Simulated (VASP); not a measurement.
Here is a VASP 6.6.1 calculation.

POSCAR

```
MnSe
1.0
    0.0000000000      2.7200000000      2.7200000000
    2.7200000000      0.0000000000      2.7200000000
    2.7200000000      2.7200000000      0.0000000000
Mn Se
1 1
Direct
    0.0000000000      0.0000000000      0.0000000000
    0.5000000000      0.5000000000      0.5000000000
```

The input INCAR.step1:

```
SYSTEM = MnSe
ALGO = Normal ; EDIFF = 1E-5
ENCUT = 550 ; GGA = PE
GGA_COMPAT = .False. ; ISMEAR = 0
ISPIN = 2 ; LASPH = .True.
LCHARG = .False. ; LMAXMIX = 4
LREAL = .False. ; LWAVE = .True.
MAGMOM = 4 0 ; NBANDS = 20
NELM = 200 ; PREC = Accurate
SIGMA = 0.1
```

INCAR.step2

```
SYSTEM = MnSe
ALGO = Normal ; EDIFF = 1E-6
ENCUT = 550 ; GGA_COMPAT = .False.
ISIF = 2 ; ISMEAR = 0
ISPIN = 2 ; ISTART = 1
LASPH = .True. ; LCHARG = .False.
LMAXMIX = 4 ; LMIXTAU = .True.
LORBIT = 11 ; LREAL = .False.
LWAVE = .False. ; MAGMOM = 4 0
METAGGA = R2SCAN ; NBANDS = 20
NELM = 200 ; PREC = Accurate
SIGMA = 0.1
```

File KPOINTS:

```
k-points
0
Gamma
  6 6 6
  0 0 0
```

Potentials or basis: VASP PAW PBE potentials, release 64 (Mn_pv, Se).

Command:

```sh
$ cat potpaw_PBE.64/Mn_pv/POTCAR potpaw_PBE.64/Se/POTCAR > POTCAR
$ cp INCAR.step1 INCAR
$ mpirun -np 1 vasp_std > vasp.out
$ cp INCAR.step2 INCAR
$ mpirun -np 1 vasp_std > vasp.out
```

(1) Predict the band gap on the k mesh.

(2) What does it give for the pressure?

Results:

(1) zero (filled and empty bands overlap).

(2) 1.1 GPa.

Caveat: the PAW data sets were made with another functional, which shifts forces and pressure a little; a cell with one magnetic atom can't hold antiferromagnetic order, which such compounds often take; semilocal functionals often make such compounds metallic where correlation or magnetic order opens a gap, which also shifts bond lengths.

Cost: the r2SCAN single point behind this (2 atoms in its input) took 4.4 min of wall time on one MPI rank of AMD EPYC 7R13. The host was shared with other jobs.
